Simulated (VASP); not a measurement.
# CaMg (P-6m2) in VASP: single point with PBEsol

Aim: the single point of CaMg with PBEsol.

Program: VASP 6.6.1. These are calculated values, not measurements. Logs are shortened: lines on timing, memory, paths and dates and some standing lists are left out, and cuts for length are marked.

## Step 1: The cell of the first run

Symmetry: P-6m2, No. 187, hexagonal system. The conventional cell has a = 3.668 Å, b = 3.668 Å, c = 5.622 Å, α = 90.00°, β = 90.00°, γ = 120.00°. Ca (site symmetry -6m2) has 6 Mg at 3.52 Å and 6 Ca at 3.67 Å within 4.6 Å. Within 4.6 Å of Mg (site symmetry -6m2) lie 6 Ca at 3.52 Å and 6 Mg at 3.67 Å.

## Step 2: Single point, PBEsol

INCAR reads:

```
SYSTEM = CaMg
PREC = Accurate
ENCUT = 600
EDIFF = 1E-6
ISMEAR = 0
SIGMA = 0.15
LREAL = .FALSE.
LASPH = .TRUE.
NELM = 120
ALGO = Normal
ISIF = 2
LWAVE = .FALSE.
LCHARG = .FALSE.
GGA = PS
NBANDS = 13
GGA_COMPAT = .FALSE.
```

KPOINTS reads:

```
Automatic mesh
0
G
  7 7 4
  0 0 0
```

POSCAR reads:

```
CaMg
1.0
    3.6681190000      0.0000000000      0.0000000000
   -1.8340590000      3.1766840000      0.0000000000
    0.0000000000      0.0000000000      5.6222980000
Ca Mg
1 1
Direct
    0.0000000000      0.0000000000      0.5000000000
    0.6666666667      0.3333333333      0.0000000000
```

Potentials or basis: VASP PAW PBE potentials, release 64 (Ca_sv, Mg).

Launch:

```console
$ cat potpaw_PBE.64/Ca_sv/POTCAR potpaw_PBE.64/Mg/POTCAR > POTCAR
$ mpirun -np 1 vasp_std > vasp.out
```

OUTCAR:

```text
SYSTEM = CaMg
   PREC = Accurate
   ENCUT = 600
   EDIFF = 1E-6
   ISMEAR = 0
   LREAL = .FALSE.
   LASPH = .TRUE.
   NELM = 120
   ISIF = 2
   GGA = PS

 ion  position               nearest neighbor table
   1  0.000  0.000  0.500-
   2  0.667  0.333  0.000-

  LATTYP: Found a hexagonal cell.
 ALAT       =     3.6681190000
 C/A-ratio  =     1.5327468929

  Lattice vectors:

 A1 = (   3.6681190000,   0.0000000000,   0.0000000000)
 A2 = (  -1.8340590000,   3.1766840000,   0.0000000000)
 A3 = (   0.0000000000,   0.0000000000,   5.6222980000)

Analysis of symmetry for initial positions (statically):
=====================================================================
 Subroutine PRICEL returns:
 Original cell was already a primitive cell.

 Routine SETGRP: Setting up the symmetry group for a
 hexagonal supercell.

 Subroutine GETGRP returns: Found 12 space group operations
 (whereof 12 operations were pure point group operations)
 out of a pool of 24 trial point group operations.

The static configuration has the point symmetry D_3h.

Analysis of symmetry for dynamics (positions and initial velocities):
=====================================================================
 Subroutine PRICEL returns:
 Original cell was already a primitive cell.

 Routine SETGRP: Setting up the symmetry group for a
 hexagonal supercell.

 Subroutine GETGRP returns: Found 12 space group operations
 (whereof 12 operations were pure point group operations)
 out of a pool of 24 trial point group operations.

The dynamic configuration has the point symmetry D_3h.

 Subroutine INISYM returns: Found 12 space group operations
 (whereof 12 operations are pure point group operations),
 and found     1 'primitive' translations

----------------------------------------------------------------------------------------

                                     Primitive cell

  volume of cell :      65.5136

  direct lattice vectors                    reciprocal lattice vectors
     3.668119000  0.000000000  0.000000000     0.272619291  0.157396790  0.000000000
    -1.834059000  3.176684000  0.000000000     0.000000000  0.314793665  0.000000000
     0.000000000  0.000000000  5.622298000     0.000000000  0.000000000  0.177863215

  length of vectors
     3.668119000  3.668118544  5.622298000     0.314793626  0.314793665  0.177863215

  position of ions in fractional coordinates (direct lattice)
     0.000000000  0.000000000  0.500000000
     0.666666667  0.333333333  0.000000000

  ion indices of the primitive-cell ions
   primitive index   ion index
                 1           1
                 2           2

----------------------------------------------------------------------------------------

 KPOINTS: Automatic mesh

Automatic generation of k-mesh.
 Grid dimensions read from file:
 generate k-points for:    7    7    4

 Generating k-lattice:

  Cartesian coordinates                     Fractional coordinates (reciprocal lattice)
     0.038945613  0.022485256  0.000000000     0.142857143  0.000000000  0.000000000
     0.000000000  0.044970524  0.000000000     0.000000000  0.142857143  0.000000000
     0.000000000  0.000000000  0.044465804     0.000000000  0.000000000  0.250000000

  Length of vectors
     0.044970518  0.044970524  0.044465804

  Shift w.r.t. Gamma in fractional coordinates (k-lattice)
     0.000000000  0.000000000  0.000000000

 Subroutine IBZKPT returns following result:
 ===========================================

 Found     24 irreducible k-points:

 Following reciprocal coordinates:
            Coordinates               Weight
  0.000000  0.000000  0.000000      1.000000
  0.142857  0.000000  0.000000      6.000000
  0.285714  0.000000  0.000000      6.000000
  0.428571  0.000000  0.000000      6.000000
  0.142857  0.142857  0.000000      6.000000
  0.285714  0.142857  0.000000     12.000000
[... 16 lines left out ...]
  0.428571  0.142857  0.500000      6.000000
  0.285714  0.285714  0.500000      6.000000
   k-points           NKPTS =     24   k-points in BZ     NKDIM =     24   number of bands    NBANDS=     13
   number of dos      NEDOS =    301   number of ions     NIONS =      2
   total plane-waves  NPLWV =  43200
   dimension x,y,z NGX =    30 NGY =   30 NGZ =   48
   dimension x,y,z NGXF=    60 NGYF=   60 NGZF=   96
   ions per type =               1   1
   NGX,Y,Z   is equivalent  to a cutoff of  13.60, 13.60, 14.19 a.u.
   NGXF,Y,Z  is equivalent  to a cutoff of  27.19, 27.19, 28.39 a.u.
 SYSTEM =  CaMg
   PREC   = accura    normal or accurate (medium, high low for compatibility)
   ISTART =      0    job   : 0-new  1-cont  2-samecut
   ICHARG =      2    charge: 1-file 2-atom 10-const
   ISPIN  =      1    spin polarized calculation?
   LNONCOLLINEAR =      F non collinear calculations
   LSORBIT =      F    spin-orbit coupling
   LASPH  =      T    aspherical Exc in radial PAW
   ENCUT  =  600.0 eV  44.10 Ry    6.64 a.u.   7.33  7.33 11.23*2*pi/ulx,y,z
   NELM   =    120;   NELMIN=  2; NELMDL= -5     # of ELM steps
   EDIFF  = 0.1E-05   stopping-criterion for ELM
   LREAL  =      F    real-space projection
   EDIFFG = 0.1E-04   stopping-criterion for IOM
   NSW    =      0    number of steps for IOM
   IBRION =     -1    ionic relax: 0-MD 1-quasi-New 2-CG
   NFREE  =      0    steps in history (QN), initial steepest desc. (CG)
   ISIF   =      2    stress and relaxation
   ISYM   =      2    0-nonsym 1-usesym 2-fastsym
   POTIM  = 0.5000    time-step for ionic-motion
   TEBEG  =    0.0;   TEEND  =   0.0 temperature during run
   PSTRESS=    0.0 pullay stress
   NELECT =      12.0000    total number of electrons
   NUPDOWN=      -1.0000    fix difference up-down
   EMIN   =  10.00;   EMAX   =-10.00  energy-range for DOS
   EFERMI =   0.00;   METHOD = LEGACY
   ISMEAR =     0;   SIGMA  =   0.15  broadening in eV -4-tet -1-fermi 0-gaus
   EFERMI_NEDOS =   21; number of points for ismear=-14 and -15
   IALGO  =     38    algorithm
   IMIX   =      4    mixing-type and parameters
     AMIX     =   0.40;   BMIX     =  1.00
     AMIX_MAG =   1.60;   BMIX_MAG =  1.00
  volume/ion in A,a.u.               =      32.76       221.05
  Fermi-wavevector in a.u.,A,eV,Ry     =   0.929733  1.756940 11.760918  0.864403
  Thomas-Fermi vector in A             =   2.056047
   LORBIT       =      0    0 simple, 1 ext, 2 COOP (PROOUT), +10 PAW based schemes
   GGA     = PS    functional components
   LHFCALC =     F    Hartree Fock is set to
   AEXX    =    0.0000 exact exchange contribution
   IVDW    =     0    specifies the selected vdW correction
   LEPSILON=     F    determine dielectric tensor
   LRPA    =     F    only Hartree local field effects (RPA)
 non-spin polarized calculation
 Gauss-broadening in eV      SIGMA  =   0.15
  energy-cutoff  :      600.00
  volume of cell :       65.51
 maximum number of plane-waves:      2213
 NGX is ok and might be reduce to    30
   NGX = 15   NGY = 15   NGZ = 23

 number of electron      12.0000001 magnetization

 Free energy of the ion-electron system (eV)
  ---------------------------------------------------
  ext. energy  EPLUGINS =         0.00000000
  ---------------------------------------------------
  free energy    TOTEN  =        -3.74596124 eV

  energy without entropy =       -3.72491530  energy(sigma->0) =       -3.73543827

 E-fermi :   2.0617     XC(G=0):  -8.0744

 val. band max:        2.0373680114   @ k =   0.2857   0.2857   0.2500
 cond. band min:       2.0701796285   @ k =   0.2857   0.0000   0.0000
 fundamental gap:      0.0328116171
 Fermi energy:         2.0617104114

 k-point     1 :       0.0000    0.0000    0.0000
  band No.  band energies     occupation
      1     -39.4811      2.00000
      2     -20.5663      2.00000
      3     -20.4667      2.00000
      4     -20.4667      2.00000
      5      -3.1245      2.00000
      6       1.2425      2.00000
      7       1.6873      1.99959
      8       4.6612      0.00000
      9       4.6612      0.00000
     10       5.9251      0.00000
     11       5.9251      0.00000
     12       6.6335      0.00000
     13      11.0209      0.00000

 k-point     2 :       0.1429    0.0000    0.0000
  band No.  band energies     occupation
      1     -39.4770      2.00000
      2     -20.5603      2.00000
      3     -20.5069      2.00000
      4     -20.4760      2.00000
      5      -2.8008      2.00000
      6       1.5801      1.99999
      7       1.7920      1.98901
      8       4.1905      0.00000
      9       4.9315      0.00000
     10       5.8070      0.00000
     11       5.8930      0.00000
     12       6.5671      0.00000
     13       8.5888      0.00000

 k-point     3 :       0.2857    0.0000    0.0000
  band No.  band energies     occupation
      1     -39.4677      2.00000
      2     -20.5958      2.00000
      3     -20.5469      2.00000
      4     -20.4968      2.00000
      5      -1.8630      2.00000
      6       2.0702      0.93636
      7       2.3796      0.00273
      8       3.1366      0.00000
      9       5.5597      0.00000
     10       5.6615      0.00000
     11       5.6814      0.00000
     12       5.7649      0.00000
     13       7.2425      0.00000
[... 305 lines left out ...]
 k-point    23 :       0.4286    0.1429    0.5000
  band No.  band energies     occupation
      1     -39.4581      2.00000
      2     -20.6626      2.00000
      3     -20.5409      2.00000
      4     -20.5343      2.00000
      5       0.7961      2.00000
      6       1.5922      1.99999
      7       1.8245      1.97465
      8       2.4684      0.00013
      9       4.2254      0.00000
     10       4.4347      0.00000
     11       6.1158      0.00000
     12       6.8639      0.00000
     13       7.5158      0.00000

 k-point    24 :       0.2857    0.2857    0.5000
  band No.  band energies     occupation
      1     -39.4572      2.00000
      2     -20.6345      2.00000
      3     -20.5804      2.00000
      4     -20.5330      2.00000
      5       0.8487      2.00000
      6       1.9275      1.79423
      7       2.4455      0.00030
      8       2.7242      0.00000
      9       2.9375      0.00000
     10       4.4142      0.00000
     11       6.3615      0.00000
     12       6.8685      0.00000
     13       6.9114      0.00000

------------------------ aborting loop because EDIFF is reached ----------------------------------------

  FORCE on cell =-STRESS in cart. coord.  units (eV):
  Direction    XX          YY          ZZ          XY          YZ          ZX
  --------------------------------------------------------------------------------------
  -------------------------------------------------------------------------------------
  Total       -0.2497076     -0.2497075     -0.2192469     -0.0000000     -0.0000000      0.0000000
  in kB       -6.1067619     -6.1067610     -5.3618275     -0.0000010     -0.0000000      0.0000000
  external PRESSURE =      -5.8584501 kB  Pullay stress =       0.0000000 kB

 VOLUME and BASIS-vectors are now :
 -----------------------------------------------------------------------------
  energy-cutoff  :      600.00
  volume of cell :       65.51
      direct lattice vectors                 reciprocal lattice vectors
     3.668119000  0.000000000  0.000000000     0.272619291  0.157396790  0.000000000
    -1.834059000  3.176684000  0.000000000     0.000000000  0.314793665  0.000000000
     0.000000000  0.000000000  5.622298000     0.000000000  0.000000000  0.177863215

 POSITION                                       TOTAL-FORCE (eV/Angst)
 -----------------------------------------------------------------------------------
      0.00000      0.00000      2.81115         0.000000      0.000000      0.000000
      1.83406      1.05889      0.00000        -0.000000     -0.000000      0.000000
 -----------------------------------------------------------------------------------
    total drift:                               -0.000000     -0.000000     -0.000000

  FREE ENERGIE OF THE ION-ELECTRON SYSTEM (eV)
  ---------------------------------------------------
  free  energy   TOTEN  =        -3.7459612376 eV

  energy  without entropy=       -3.7249152971  energy(sigma->0) =       -3.73543827
```

Wall time 49 s (1 thread of Intel Xeon 8259CL, shared host); peak memory 0.21 GiB.

Results:

```yaml
Free_energy: -3.7460 eV
Pressure: -0.6 GPa
Band_gap_on_the_k_mesh: zero (bands 6 and 7 overlap by 0.66 eV)
```

Caveat: the PAW data sets were made with another functional, which shifts forces and pressure a little.

The gap in the log of VASP goes by the Fermi energy; the results here count the filled bands.